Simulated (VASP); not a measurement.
# Hf3Au (Pm-3m) in VASP: a series of runs, part 2 of 2

VASP 6.6.1.

### 3 Single point, r2SCAN (19.64 Å³/atom)

This run uses another cell than the first one, of 19.64 Å³/atom.

POSCAR reads:

```
Hf3Au
1.0
    4.2827097112      0.0000000000      0.0000000000
    0.0000000000      4.2827097112      0.0000000000
    0.0000000000      0.0000000000      4.2827097112
Hf Au
3 1
Direct
    0.5000000000      0.0000000000      0.0000000000
    0.0000000000      0.5000000000      0.0000000000
    0.0000000000      0.0000000000      0.5000000000
    0.5000000000      0.5000000000      0.5000000000
```

INCAR.step1 reads:

```
PREC = Accurate ; ENCUT = 520
ISMEAR = 0 ; SIGMA = 0.1
LREAL = False ; LASPH = True
NELM = 60 ; NBANDS = 28
GGA = PE ; ALGO = Normal
EDIFF = 1E-4 ; LWAVE = True
LCHARG = False
```

INCAR.step2 reads:

```
PREC = Accurate ; ENCUT = 520
EDIFF = 1E-7 ; ISMEAR = 0
SIGMA = 0.1 ; LREAL = False
LASPH = True ; NELM = 60
ALGO = Normal ; ISIF = 2
LWAVE = False ; LCHARG = True
METAGGA = R2SCAN ; LMIXTAU = True
LELF = True ; LVHAR = True
NBANDS = 28 ; ISTART = 1
```

KPOINTS reads:

```
regular mesh
0
Gamma
  10 10 10
```

Potentials or basis: VASP PAW PBE potentials, release 64 (Hf_pv, Au).

On the command line:

```sh
> cat potpaw_PBE.64/Hf_pv/POTCAR potpaw_PBE.64/Au/POTCAR > POTCAR
> cp INCAR.step1 INCAR
> mpirun -np 1 vasp_std > vasp.out
> cp INCAR.step2 INCAR
> mpirun -np 1 vasp_std > vasp.out
```

Run time: 3.2 min. Hardware: 1 thread of AMD EPYC 9R45 (Zen 5), shared host; peak memory 0.23 GiB.

Results (log left out):

* Free energy: -186.7884 eV
* Pressure: 3.4 GPa
* Band gap on the k mesh: zero (an odd number of electrons rules out a gap without spin polarisation)

Levels at points of the mesh, in eV from the Fermi level:
| k point | band 19 | band 20 | band 21 | band 22 | band 23 | band 24 |
| --- | --- | --- | --- | --- | --- | --- |
| (0.00, 0.00, 0.00) | -0.63 | 0.25 | 0.25 | 2.28 | 2.28 | 2.28 |
| (0.50, 0.00, 0.00) | -0.95 | -0.95 | 1.43 | 1.43 | 1.69 | 1.80 |
| (0.50, 0.50, 0.00) | -1.20 | -0.36 | -0.14 | -0.14 | 1.85 | 1.85 |
| (0.50, 0.50, 0.50) | -0.04 | -0.04 | -0.04 | 1.03 | 1.47 | 1.47 |

Caveat: the cell stands under pressure; the PAW data sets were made with another functional, which shifts forces and pressure a little; spin-orbit coupling is left out, which moves the levels of the heavy elements.

### 4 Single point, r2SCAN

This run uses another cell than the first one, of 19.64 Å³/atom.

POSCAR is that of step 3.

INCAR.step1 reads:

```
SYSTEM = Hf3Au
ALGO = Normal
EDIFF = 1E-4
ENCUT = 520
GGA = PE
ISMEAR = 0
LASPH = .True.
LCHARG = .False.
LREAL = .False.
LWAVE = .True.
NBANDS = 28
NELM = 80
PREC = Accurate
SIGMA = 0.1
```

INCAR.step2 reads:

```
SYSTEM = Hf3Au
ALGO = Normal
EDIFF = 1E-6
ENCUT = 520
ISIF = 2
ISMEAR = 0
ISTART = 1
LASPH = .True.
LCHARG = .False.
LMIXTAU = .True.
LREAL = .False.
LWAVE = .False.
METAGGA = R2SCAN
NBANDS = 28
NELM = 80
PREC = Accurate
SIGMA = 0.1
```

KPOINTS reads:

```
k-points
0
Gamma
  10 10 10
  0 0 0
```

On the command line:

```sh
> cat potpaw_PBE.64/Hf_pv/POTCAR potpaw_PBE.64/Au/POTCAR > POTCAR
> cp INCAR.step1 INCAR
> mpirun -np 1 vasp_std > vasp.out
> cp INCAR.step2 INCAR
> mpirun -np 1 vasp_std > vasp.out
```

Run time: 2.9 min. Hardware: 1 thread of AMD EPYC 9R45 (Zen 5), shared host; peak memory 0.23 GiB.

It converged, with:

```yaml
Free_energy: -186.7884 eV
Pressure: 3.4 GPa
Band_gap_on_the_k_mesh: zero (an odd number of electrons rules out a gap without spin polarisation)
```

Levels at points of the mesh, in eV from the Fermi level:
| k point | band 19 | band 20 | band 21 | band 22 | band 23 | band 24 |
| --- | --- | --- | --- | --- | --- | --- |
| (0.00, 0.00, 0.00) | -0.63 | 0.25 | 0.25 | 2.28 | 2.28 | 2.28 |
| (0.50, 0.00, 0.00) | -0.95 | -0.95 | 1.43 | 1.43 | 1.69 | 1.80 |
| (0.50, 0.50, 0.00) | -1.20 | -0.36 | -0.14 | -0.14 | 1.85 | 1.85 |
| (0.50, 0.50, 0.50) | -0.04 | -0.04 | -0.04 | 1.03 | 1.47 | 1.47 |

Caveat: the cell stands under pressure; the PAW data sets were made with another functional, which shifts forces and pressure a little; spin-orbit coupling is left out, which moves the levels of the heavy elements.

### 5 Single point, r2SCAN (20.85 Å³/atom)

This run uses another cell than the first one, of 20.85 Å³/atom.

POSCAR reads:

```
Hf3Au
1.0
    4.3692524159      0.0000000000      0.0000000000
    0.0000000000      4.3692524159      0.0000000000
    0.0000000000      0.0000000000      4.3692524159
Hf Au
3 1
Direct
    0.5000000000      0.0000000000      0.0000000000
    0.0000000000      0.5000000000      0.0000000000
    0.0000000000      0.0000000000      0.5000000000
    0.5000000000      0.5000000000      0.5000000000
```

INCAR.step1 reads:

```
ALGO = Normal ; EDIFF = 1E-4
ENCUT = 520 ; GGA = PE
ISMEAR = 0 ; LASPH = True
LCHARG = False ; LREAL = False
LWAVE = True ; NBANDS = 28
NELM = 60 ; PREC = Accurate
SIGMA = 0.1
```

INCAR.step2 reads:

```
ALGO = Normal ; EDIFF = 1E-7
ENCUT = 520 ; ISIF = 2
ISMEAR = 0 ; ISTART = 1
LASPH = True ; LCHARG = True
LELF = True ; LMIXTAU = True
LREAL = False ; LVHAR = True
LWAVE = False ; METAGGA = R2SCAN
NBANDS = 28 ; NELM = 60
PREC = Accurate ; SIGMA = 0.1
```

KPOINTS reads:

```
k-points
0
Gamma
  10 10 10
```

On the command line:

```sh
> cat potpaw_PBE.64/Hf_pv/POTCAR potpaw_PBE.64/Au/POTCAR > POTCAR
> cp INCAR.step1 INCAR
> mpirun -np 1 vasp_std > vasp.out
> cp INCAR.step2 INCAR
> mpirun -np 1 vasp_std > vasp.out
```

It took 3.2 min on 1 thread of AMD EPYC 9R45 (Zen 5), shared host; peak memory 0.24 GiB.

The run converged. Its results:

```
Free energy            : -186.7695 eV
Pressure               : -4.3 GPa
Band gap on the k mesh : zero (an odd number of electrons rules out a gap without spin polarisation)
```

Levels at points of the mesh, in eV from the Fermi level:
```tsv
k point	band 17	band 18	band 19	band 20	band 21	band 22	band 23	band 24	band 25	band 26
(0.00, 0.00, 0.00)	-0.57	-0.57	-0.57	0.18	0.18	2.04	2.04	2.04	4.26	4.26
(0.50, 0.00, 0.00)	-2.16	-0.87	-0.87	-0.83	1.31	1.31	1.57	1.75	2.16	3.21
(0.50, 0.50, 0.00)	-3.34	-1.69	-1.05	-0.35	-0.06	-0.06	1.73	1.73	2.92	2.92
(0.50, 0.50, 0.50)	-1.61	-1.61	-0.13	-0.13	-0.13	0.75	1.43	1.43	1.43	3.88
```

Caveat: the cell stands under tension; the PAW data sets were made with another functional, which shifts forces and pressure a little; spin-orbit coupling is left out, which moves the levels of the heavy elements.

### 6 Single point, r2SCAN (21.46 Å³/atom)

This run uses another cell than the first one, of 21.46 Å³/atom.

POSCAR reads:

```
Hf3Au
1.0
    4.4112670358      0.0000000000      0.0000000000
    0.0000000000      4.4112670358      0.0000000000
    0.0000000000      0.0000000000      4.4112670358
Hf Au
3 1
Direct
    0.5000000000      0.0000000000      0.0000000000
    0.0000000000      0.5000000000      0.0000000000
    0.0000000000      0.0000000000      0.5000000000
    0.5000000000      0.5000000000      0.5000000000
```

INCAR.step1 reads:

```
PREC = Accurate ; ENCUT = 520
ISMEAR = 0 ; SIGMA = 0.1
LREAL = F ; LASPH = T
NELM = 80 ; NBANDS = 28
GGA = PE ; ALGO = Normal
EDIFF = 1E-4 ; LWAVE = T
LCHARG = F
```

INCAR.step2 reads:

```
PREC = Accurate ; ENCUT = 520
EDIFF = 1E-6 ; ISMEAR = 0
SIGMA = 0.1 ; LREAL = F
LASPH = T ; NELM = 80
ALGO = Normal ; ISIF = 2
LWAVE = F ; LCHARG = F
METAGGA = R2SCAN ; LMIXTAU = T
NBANDS = 28 ; ISTART = 1
```

KPOINTS reads:

```
regular mesh
0
Gamma
  10 10 10
```

Potentials or basis: VASP PAW PBE potentials, release 64 (Hf_pv, Au).

On the command line:

```sh
> cat potpaw_PBE.64/Hf_pv/POTCAR potpaw_PBE.64/Au/POTCAR > POTCAR
> cp INCAR.step1 INCAR
> mpirun -np 1 vasp_std > vasp.out
> cp INCAR.step2 INCAR
> mpirun -np 1 vasp_std > vasp.out
```

OUTCAR:

```text
PREC = Accurate
   ENCUT = 520
   EDIFF = 1E-6
   ISMEAR = 0
   LREAL = F
   LASPH = T
   NELM = 80
   ISIF = 2
   METAGGA = R2SCAN
   ISTART = 1

 ion  position               nearest neighbor table
   1  0.500  0.000  0.000-   2 3.12   3 3.12   4 3.12   3 3.12   4 3.12   2 3.12   4 3.12   4 3.12
                             2 3.12   3 3.12   3 3.12   2 3.12
   2  0.000  0.500  0.000-   1 3.12   3 3.12   4 3.12   3 3.12   4 3.12   1 3.12   3 3.12   3 3.12
                             1 3.12   4 3.12   4 3.12   1 3.12
   3  0.000  0.000  0.500-   1 3.12   2 3.12   4 3.12   1 3.12   2 3.12   2 3.12   4 3.12   2 3.12
[... 949 lines left out ...]
  --------------------------------------------------------------------------------------
  -------------------------------------------------------------------------------------
  Total       -3.9699312     -3.9699312     -3.9699312      0.0000000      0.0000000     -0.0000000
  in kB      -74.0974929    -74.0974929    -74.0974929      0.0000000      0.0000000     -0.0000000
  external PRESSURE =     -74.0974929 kB  Pullay stress =       0.0000000 kB

 VOLUME and BASIS-vectors are now :
 -----------------------------------------------------------------------------
  energy-cutoff  :      520.00
  volume of cell :       85.84
      direct lattice vectors                 reciprocal lattice vectors
     4.411267036  0.000000000  0.000000000     0.226692239  0.000000000  0.000000000
     0.000000000  4.411267036  0.000000000     0.000000000  0.226692239  0.000000000
     0.000000000  0.000000000  4.411267036     0.000000000  0.000000000  0.226692239

 POSITION                                       TOTAL-FORCE (eV/Angst)
 -----------------------------------------------------------------------------------
      2.20563      0.00000      0.00000         0.000000      0.000000      0.000000
      0.00000      2.20563      0.00000         0.000000      0.000000      0.000000
      0.00000      0.00000      2.20563         0.000000      0.000000      0.000000
      2.20563      2.20563      2.20563         0.000000      0.000000      0.000000
 -----------------------------------------------------------------------------------
    total drift:                                0.000000      0.000000     -0.000000

  FREE ENERGIE OF THE ION-ELECTRON SYSTEM (eV)
  ---------------------------------------------------
  free  energy   TOTEN  =      -186.6802345571 eV

  energy  without entropy=     -186.6463254420  energy(sigma->0) =     -186.66328000
```

OSZICAR.step1:

```text
N       E                     dE             d eps       ncg     rms          rms(c)
DAV:   1     0.183533019464E+03    0.18353E+03   -0.22014E+04  3136   0.138E+03
DAV:   2    -0.263119837381E+02   -0.20985E+03   -0.20328E+03  3584   0.340E+02
DAV:   3    -0.358038203417E+02   -0.94918E+01   -0.92102E+01  4088   0.482E+01
DAV:   4    -0.359737073930E+02   -0.16989E+00   -0.16875E+00  3816   0.684E+00
DAV:   5    -0.359763337498E+02   -0.26264E-02   -0.26247E-02  3864   0.806E-01    0.807E+01
DAV:   6    -0.342998401184E+02    0.16765E+01   -0.97347E+00  3500   0.184E+01    0.390E+01
DAV:   7    -0.340571814592E+02    0.24266E+00   -0.52542E+00  3320   0.131E+01    0.177E+01
DAV:   8    -0.336894106821E+02    0.36777E+00   -0.14219E+00  3432   0.733E+00    0.279E+00
DAV:   9    -0.336922639273E+02   -0.28532E-02   -0.95268E-02  3664   0.137E+00    0.122E+00
DAV:  10    -0.336905690218E+02    0.16949E-02   -0.77695E-03  3744   0.545E-01    0.217E-01
DAV:  11    -0.336906423918E+02   -0.73370E-04   -0.29033E-04  3152   0.955E-02
   1 F= -.33690642E+02 E0= -.33671502E+02  d E =-.382811E-01
```

Wall time 4.6 min (1 thread of AMD EPYC 9R45 (Zen 5), shared host); peak memory 0.27 GiB.

What came out:

```yaml
Free_energy: -186.6802 eV
Pressure: -7.4 GPa
Band_gap_on_the_k_mesh: zero (an odd number of electrons rules out a gap without spin polarisation)
```

Caveat: the cell stands under tension; the PAW data sets were made with another functional, which shifts forces and pressure a little; spin-orbit coupling is left out, which moves the levels of the heavy elements.

### 7 Summary

| cell | gap on the mesh (eV) | pressure (GPa) |
| --- | --- | --- |
| a = 4.238 Å, 4 atoms | none | 8.2 |
| a = 4.283 Å, 4 atoms | none | 3.4 |
| a = 4.369 Å, 4 atoms | none | -4.3 |
| a = 4.411 Å, 4 atoms | none | -7.4 |

Alike in all rows: task single point; level r2SCAN; potentials or basis VASP PAW PBE potentials, release 64 (Hf_pv, Au); no spin polarisation; k mesh 10 × 10 × 10; cutoff (eV) 520; smearing gaussian 0.1 eV.

Caveats: the PAW data sets were made with another functional, which shifts forces and pressure a little; spin-orbit coupling is left out, which moves the levels of the heavy elements; the cell stands under pressure (at least some runs); the cell stands under tension (at least some runs).

Total energies depend on the potentials used, so only differences within one code and one set of settings carry meaning.
